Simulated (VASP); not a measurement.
# LaBi (Fm-3m) in VASP: further runs

Aim: see how the results for LaBi move with the level of theory and the settings. Levels: PBEsol, LDA, BLYP+D3(BJ). Tasks: relaxation of cell and atoms, single point.

Program: VASP 6.6.1. These are calculated values, not measurements. Logs are shortened: lines on timing, memory, paths and dates and some standing lists are left out, and cuts for length are marked.

## Step 1: The cell of the first run

The structure is cubic, space group Fm-3m (No. 225). Conventional cell: a = 6.565 Å, b = 6.565 Å, c = 6.565 Å, α = 90.00°, β = 90.00°, γ = 90.00°. Within 4.3 Å of La (site symmetry m-3m) lie 6 Bi at 3.28 Å. Within 4.3 Å of Bi (site symmetry m-3m) lie 6 La at 3.28 Å.

## Step 2: Relaxation of cell and atoms, PBEsol

INCAR

```
ALGO = Normal
EDIFF = 1E-7
EDIFFG = -0.02
ENCUT = 500
GGA = PS
GGA_COMPAT = False
IBRION = 2
ISIF = 3
ISMEAR = -1
LASPH = True
LCHARG = False
LMAXMIX = 6
LREAL = False
LWAVE = False
NELM = 200
NELMIN = 4
NSW = 80
PREC = Accurate
SIGMA = 0.05
```

KPOINTS

```
k-points
0
Gamma
  9 9 9
```

POSCAR

```
LaBi
1.0
    0.0000000000      3.2825000000      3.2825000000
    3.2825000000      0.0000000000      3.2825000000
    3.2825000000      3.2825000000      0.0000000000
La Bi
1 1
Direct
    0.0000000000      0.0000000000      0.0000000000
    0.5000000000      0.5000000000      0.5000000000
```

Potentials or basis: VASP PAW PBE potentials, release 64 (La, Bi_d).

Run with:

```bash
> cat potpaw_PBE.64/La/POTCAR potpaw_PBE.64/Bi_d/POTCAR > POTCAR
> mpirun -np 1 vasp_std > vasp.out
```

OUTCAR:

```text
EDIFF = 1E-7
   EDIFFG = -0.02
   ENCUT = 500
   GGA = PS
   IBRION = 2
   ISIF = 3
   ISMEAR = -1
   LASPH = True
   LREAL = False
   NELM = 200
   NELMIN = 4
   NSW = 80
   PREC = Accurate

 ion  position               nearest neighbor table
   1  0.000  0.000  0.000-   2 3.28   2 3.28   2 3.28   2 3.28   2 3.28   2 3.28
   2  0.500  0.500  0.500-   1 3.28   1 3.28   1 3.28   1 3.28   1 3.28   1 3.28

  LATTYP: Found a face centered cubic cell.
 ALAT       =     6.5650000000

  Lattice vectors:

 A1 = (   0.0000000000,   3.2825000000,   3.2825000000)
 A2 = (   3.2825000000,   0.0000000000,   3.2825000000)
 A3 = (   3.2825000000,   3.2825000000,   0.0000000000)

Analysis of symmetry for initial positions (statically):
=====================================================================
 Subroutine PRICEL returns:
 Original cell was already a primitive cell.

 Routine SETGRP: Setting up the symmetry group for a
 face centered cubic supercell.

 Subroutine GETGRP returns: Found 48 space group operations
 (whereof 48 operations were pure point group operations)
 out of a pool of 48 trial point group operations.

The static configuration has the point symmetry O_h .

Analysis of symmetry for dynamics (positions and initial velocities):
=====================================================================
 Subroutine PRICEL returns:
 Original cell was already a primitive cell.

 Routine SETGRP: Setting up the symmetry group for a
 face centered cubic supercell.

 Subroutine GETGRP returns: Found 48 space group operations
 (whereof 48 operations were pure point group operations)
 out of a pool of 48 trial point group operations.

The dynamic configuration has the point symmetry O_h .

 Subroutine INISYM returns: Found 48 space group operations
 (whereof 48 operations are pure point group operations),
 and found     1 'primitive' translations

----------------------------------------------------------------------------------------

                                     Primitive cell

  volume of cell :      70.7366

  direct lattice vectors                    reciprocal lattice vectors
     0.000000000  3.282500000  3.282500000    -0.152322925  0.152322925  0.152322925
     3.282500000  0.000000000  3.282500000     0.152322925 -0.152322925  0.152322925
     3.282500000  3.282500000  0.000000000     0.152322925  0.152322925 -0.152322925

  length of vectors
     4.642156018  4.642156018  4.642156018     0.263831045  0.263831045  0.263831045

  position of ions in fractional coordinates (direct lattice)
     0.000000000  0.000000000  0.000000000
     0.500000000  0.500000000  0.500000000

  ion indices of the primitive-cell ions
   primitive index   ion index
                 1           1
                 2           2

----------------------------------------------------------------------------------------

 KPOINTS: k-points

Automatic generation of k-mesh.
 Grid dimensions read from file:
 generate k-points for:    9    9    9

 Generating k-lattice:

  Cartesian coordinates                     Fractional coordinates (reciprocal lattice)
    -0.016924769  0.016924769  0.016924769     0.111111111  0.000000000  0.000000000
     0.016924769 -0.016924769  0.016924769     0.000000000  0.111111111  0.000000000
     0.016924769  0.016924769 -0.016924769     0.000000000  0.000000000  0.111111111

  Length of vectors
     0.029314561  0.029314561  0.029314561

  Shift w.r.t. Gamma in fractional coordinates (k-lattice)
     0.000000000  0.000000000  0.000000000

 Subroutine IBZKPT returns following result:
 ===========================================

 Found     35 irreducible k-points:

 Following reciprocal coordinates:
            Coordinates               Weight
  0.000000  0.000000  0.000000      1.000000
  0.111111  0.000000  0.000000      8.000000
  0.222222  0.000000  0.000000      8.000000
  0.333333  0.000000  0.000000      8.000000
  0.444444  0.000000  0.000000      8.000000
  0.111111  0.111111  0.000000      6.000000
[... 16 lines left out ...]
 -0.333333  0.333333  0.000000     12.000000
  0.444444  0.444444  0.000000      6.000000
 [... further k-points ...]
   k-points           NKPTS =     35   k-points in BZ     NKDIM =     35   number of bands    NBANDS=     17
   number of dos      NEDOS =    301   number of ions     NIONS =      2
   total plane-waves  NPLWV =  46656
   dimension x,y,z NGX =    36 NGY =   36 NGZ =   36
   dimension x,y,z NGXF=    72 NGYF=   72 NGZF=   72
   ions per type =               1   1
   NGX,Y,Z   is equivalent  to a cutoff of  12.89, 12.89, 12.89 a.u.
   NGXF,Y,Z  is equivalent  to a cutoff of  25.78, 25.78, 25.78 a.u.
 SYSTEM =  unknown system
   PREC   = accura    normal or accurate (medium, high low for compatibility)
   ISTART =      0    job   : 0-new  1-cont  2-samecut
   ICHARG =      2    charge: 1-file 2-atom 10-const
   ISPIN  =      1    spin polarized calculation?
   LNONCOLLINEAR =      F non collinear calculations
   LSORBIT =      F    spin-orbit coupling
   LASPH  =      T    aspherical Exc in radial PAW
   ENCUT  =  500.0 eV  36.75 Ry    6.06 a.u.   8.46  8.46  8.46*2*pi/ulx,y,z
   NELM   =    200;   NELMIN=  4; NELMDL= -5     # of ELM steps
   EDIFF  = 0.1E-06   stopping-criterion for ELM
   LREAL  =      F    real-space projection
   EDIFFG = -.2E-01   stopping-criterion for IOM
   NSW    =     80    number of steps for IOM
   IBRION =      2    ionic relax: 0-MD 1-quasi-New 2-CG
   NFREE  =      1    steps in history (QN), initial steepest desc. (CG)
   ISIF   =      3    stress and relaxation
   ISYM   =      2    0-nonsym 1-usesym 2-fastsym
   POTIM  = 0.5000    time-step for ionic-motion
   TEBEG  =    0.0;   TEEND  =   0.0 temperature during run
   PSTRESS=    0.0 pullay stress
   NELECT =      26.0000    total number of electrons
   NUPDOWN=      -1.0000    fix difference up-down
   EMIN   =  10.00;   EMAX   =-10.00  energy-range for DOS
   EFERMI =   0.00;   METHOD = LEGACY
   ISMEAR =    -1;   SIGMA  =   0.05  broadening in eV -4-tet -1-fermi 0-gaus
   EFERMI_NEDOS =   21; number of points for ismear=-14 and -15
   IALGO  =     38    algorithm
   IMIX   =      4    mixing-type and parameters
     AMIX     =   0.40;   BMIX     =  1.00
     AMIX_MAG =   1.60;   BMIX_MAG =  1.00
  volume/ion in A,a.u.               =      35.37       238.68
  Fermi-wavevector in a.u.,A,eV,Ry     =   1.172694  2.216070 18.710871  1.375210
  Thomas-Fermi vector in A             =   2.309118
   LORBIT       =      0    0 simple, 1 ext, 2 COOP (PROOUT), +10 PAW based schemes
   GGA     = PS    functional components
   LHFCALC =     F    Hartree Fock is set to
   AEXX    =    0.0000 exact exchange contribution
   IVDW    =     0    specifies the selected vdW correction
   LEPSILON=     F    determine dielectric tensor
   LRPA    =     F    only Hartree local field effects (RPA)
 conjugate gradient relaxation of ions
 non-spin polarized calculation
  energy-cutoff  :      500.00
  volume of cell :       70.74
 maximum number of plane-waves:      1823
 NGX is ok and might be reduce to    36
   NGX = 17   NGY = 17   NGZ = 17

--------------------------------------- Ionic step        1  -------------------------------------------

 number of electron      25.9999996 magnetization

 Free energy of the ion-electron system (eV)
  ---------------------------------------------------
  ext. energy  EPLUGINS =         0.00000000
  ---------------------------------------------------
  free energy    TOTEN  =       -11.77933482 eV

  energy without entropy =      -11.77693598  energy(sigma->0) =      -11.77813540

------------------------ aborting loop because EDIFF is reached ----------------------------------------

  FORCE on cell =-STRESS in cart. coord.  units (eV):
  Direction    XX          YY          ZZ          XY          YZ          ZX
  --------------------------------------------------------------------------------------
  -------------------------------------------------------------------------------------
  Total       -0.1275470     -0.1275470     -0.1275470      0.0000000      0.0000000      0.0000000
  in kB       -2.8889266     -2.8889266     -2.8889266      0.0000000      0.0000000      0.0000000
  external PRESSURE =      -2.8889266 kB  Pullay stress =       0.0000000 kB

 VOLUME and BASIS-vectors are now :
 -----------------------------------------------------------------------------
  energy-cutoff  :      500.00
  volume of cell :       70.74
      direct lattice vectors                 reciprocal lattice vectors
     0.000000000  3.282500000  3.282500000    -0.152322925  0.152322925  0.152322925
     3.282500000  0.000000000  3.282500000     0.152322925 -0.152322925  0.152322925
     3.282500000  3.282500000  0.000000000     0.152322925  0.152322925 -0.152322925
[... 37 lines left out ...]
 POSITION                                       TOTAL-FORCE (eV/Angst)
 -----------------------------------------------------------------------------------
      3.27240      6.54480      3.27240         0.000000     -0.000000      0.000000
      3.27240      3.27240      3.27240        -0.000000      0.000000     -0.000000
 -----------------------------------------------------------------------------------
    total drift:                                0.000000      0.000000      0.000000

  FREE ENERGIE OF THE ION-ELECTRON SYSTEM (eV)
  ---------------------------------------------------
  free  energy   TOTEN  =       -11.7795325190 eV

  energy  without entropy=      -11.7771330723  energy(sigma->0) =      -11.77833280

--------------------------------------- Ionic step        3  -------------------------------------------

 number of electron      25.9999995 magnetization

 Free energy of the ion-electron system (eV)
  ---------------------------------------------------
  ext. energy  EPLUGINS =         0.00000000
  ---------------------------------------------------
  free energy    TOTEN  =       -11.77969098 eV

  energy without entropy =      -11.77729060  energy(sigma->0) =      -11.77849079

 E-fermi :   6.8537     XC(G=0):  -9.7481

 val. band max:        6.8519094559   @ k =   0.1111   0.1111   0.0000
 cond. band min:       7.1167097808   @ k =  -0.4444   0.4444   0.0000
 fundamental gap:      0.2648003249
 Fermi energy:         6.8537235870

 k-point     1 :       0.0000    0.0000    0.0000
  band No.  band energies     occupation
      1     -25.8081      2.00000
      2     -14.7719      2.00000
      3     -14.7719      2.00000
      4     -14.7181      2.00000
      5     -14.7181      2.00000
      6     -14.7181      2.00000
[... 9 lines left out ...]
     16       8.0646      0.00000
     17       8.7175      0.00000
[... 441 lines left out ...]
 k-point    24 :       0.4444    0.4444    0.0000
  band No.  band energies     occupation
      1     -25.7890      2.00000
      2     -14.7666      2.00000
      3     -14.7608      2.00000
      4     -14.7220      2.00000
      5     -14.7063      2.00000
      6     -14.7063      2.00000
[... 9 lines left out ...]
     16       8.9311      0.00000
     17       8.9721      0.00000

 [... further k-points ...]
[... 5 lines left out ...]
  --------------------------------------------------------------------------------------
  -------------------------------------------------------------------------------------
  Total       -0.0013414     -0.0013414     -0.0013414      0.0000000      0.0000000     -0.0000000
  in kB       -0.0305524     -0.0305524     -0.0305524      0.0000000      0.0000000     -0.0000000
  external PRESSURE =      -0.0305524 kB  Pullay stress =       0.0000000 kB

 VOLUME and BASIS-vectors are now :
 -----------------------------------------------------------------------------
  energy-cutoff  :      500.00
  volume of cell :       70.34
      direct lattice vectors                 reciprocal lattice vectors
     0.000000000  3.276419320  3.276419320    -0.152605619  0.152605619  0.152605619
     3.276419320  0.000000000  3.276419320     0.152605619 -0.152605619  0.152605619
     3.276419320  3.276419320  0.000000000     0.152605619  0.152605619 -0.152605619

 POSITION                                       TOTAL-FORCE (eV/Angst)
 -----------------------------------------------------------------------------------
      0.00000      0.00000      0.00000        -0.000000      0.000000     -0.000000
      3.27642      3.27642      3.27642         0.000000     -0.000000      0.000000
 -----------------------------------------------------------------------------------
    total drift:                                0.000000      0.000000      0.000000

  FREE ENERGIE OF THE ION-ELECTRON SYSTEM (eV)
  ---------------------------------------------------
  free  energy   TOTEN  =       -11.7796909808 eV

  energy  without entropy=      -11.7772905999  energy(sigma->0) =      -11.77849079

 reached required accuracy - stopping structural energy minimisation
```

Wall time 71 s (1 thread of Intel Xeon 8481C, shared host); peak memory 0.25 GiB.

Results:

```
Free energy                           : -11.7797 eV
Relaxed volume                        : 35.17 Å³/atom
Relaxed cell                          : a = 4.634 Å, b = 4.634 Å, c = 4.634 Å, α = 60.00°, β = 60.00°, γ = 60.00°
Space group after relaxing (to 0.1 Å) : Fm-3m (No. 225)
Energy gained by relaxing             : 0.2 meV/atom
Ionic steps                           : 3
Pressure after relaxing               : 0.0 GPa
Band gap on the k mesh                : zero (bands 13 and 14 overlap by 0.54 eV)
```

Step by step:
| step | energy change (eV) | largest force (eV/Å) | pressure (GPa) | volume (Å³) |
| --- | --- | --- | --- | --- |
| 1 | 0.0000 | 0.0000 | -0.29 | 70.74 |
| 2 | -0.0002 | 0.0000 | 0.20 | 70.09 |
| 3 | -0.0004 | 0.0000 | 0.00 | 70.34 |

Final structure:
```yaml
crystal:
  lattice:
    - [0.00000, 3.27642, 3.27642]
    - [3.27642, 0.00000, 3.27642]
    - [3.27642, 3.27642, 0.00000]
  atoms:
    - { symbol: La, position: [0.00000, 0.00000, 0.00000] }
    - { symbol: Bi, position: [0.50000, 0.50000, 0.50000] }
```

Levels at points of the mesh, in eV from the Fermi level:
| k point | band 10 | band 11 | band 12 | band 13 | band 14 | band 15 | band 16 | band 17 |
| --- | --- | --- | --- | --- | --- | --- | --- | --- |
| (0.00, 0.00, 0.00) | -10.51 | 0.28 | 0.28 | 0.28 | 1.21 | 1.21 | 1.21 | 1.86 |

Caveat: the PAW data sets were made with another functional, which shifts forces and pressure a little; spin-orbit coupling is left out, which moves the levels of the heavy elements.

(Part 1 of 2 ends here.)

The gap in the log of VASP goes by the Fermi energy; the results here count the filled bands.